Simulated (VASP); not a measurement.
Wanted: the native input for a VASP 6.6.1 run.

| Quantity | Value |
| --- | --- |
| Task | optical spectrum |
| Functional | revPBE |
| Dispersion | D2 |
| Potentials or basis | VASP PAW PBE potentials, release 64 (Se, Ta_pv, Pb_d) |
| Cutoff | 520 eV |
| k mesh | 9 × 9 × 1 |
| Occupations | tetrahedron |
| Spin | no spin polarisation |
| Further INCAR settings | ALGO = Normal; EDIFF = 1e-06; NBANDS = 62 |

The structure of Ta2PbSe4 lies in POSCAR:

```
Ta2PbSe4
3.44
    1.000000328651      0.000000000000      0.000000000000
   -0.500000164337      0.866025688411      0.000000000000
    0.000000000000      0.000000000000      8.111337209302
Se Ta Pb
4 2 1
Direct
    0.6666666667      0.3333333334      0.2687883023
    0.6666666667      0.3333333334      0.3961222808
    0.6666666667      0.3333333334      0.6038777192
    0.6666666667      0.3333333334      0.7312116977
    0.0000000000      0.0000000000      0.3324552915
    0.0000000000      0.0000000000      0.6675447085
    0.6666666667      0.3333333334      0.5000000000
```

The cell isn't the ideal one: the (0 0 1) slab of TaPbSe2, cut from the database cell, not relaxed.

One way to write it, as run:

INCAR

```
SYSTEM = Ta2PbSe4
  ALGO = Normal
  CSHIFT = 0.1
  EDIFF = 1E-6
  ENCUT = 520
  GGA = RE
  ISIF = 2
  ISMEAR = -5
  IVDW = 1
  LASPH = .TRUE.
  LCHARG = .FALSE.
  LOPTICS = .TRUE.
  LREAL = .FALSE.
  LWAVE = .FALSE.
  NBANDS = 62
  NEDOS = 2000
  NELM = 60
  PREC = Accurate
  SIGMA = 0.05
```

KPOINTS

```
k-points
0
G
  9 9 1
  0 0 0
```

Potentials or basis: VASP PAW PBE potentials, release 64 (Se, Ta_pv, Pb_d).

Command:

```sh
$ cat potpaw_PBE.64/Se/POTCAR potpaw_PBE.64/Ta_pv/POTCAR potpaw_PBE.64/Pb_d/POTCAR > POTCAR
$ mpirun -np 1 vasp_std > vasp.out
```

It gave:

The largest force is 1.467 eV/Å and the band gap on the k mesh is none (metal or under the smearing width). The dispersion energy per atom is -0.754 eV.

Caveat: atom-pairwise D2, TS and ULG terms overbind metals; the PAW data sets were made with another functional, which shifts forces and pressure a little; tetrahedron occupations give inexact forces and stress in metals.

It took 2.6 min on 1 thread of Intel(R) Xeon(R) 6975P-C (Granite Rapids), on a shared host, peak memory 0.53 GiB.
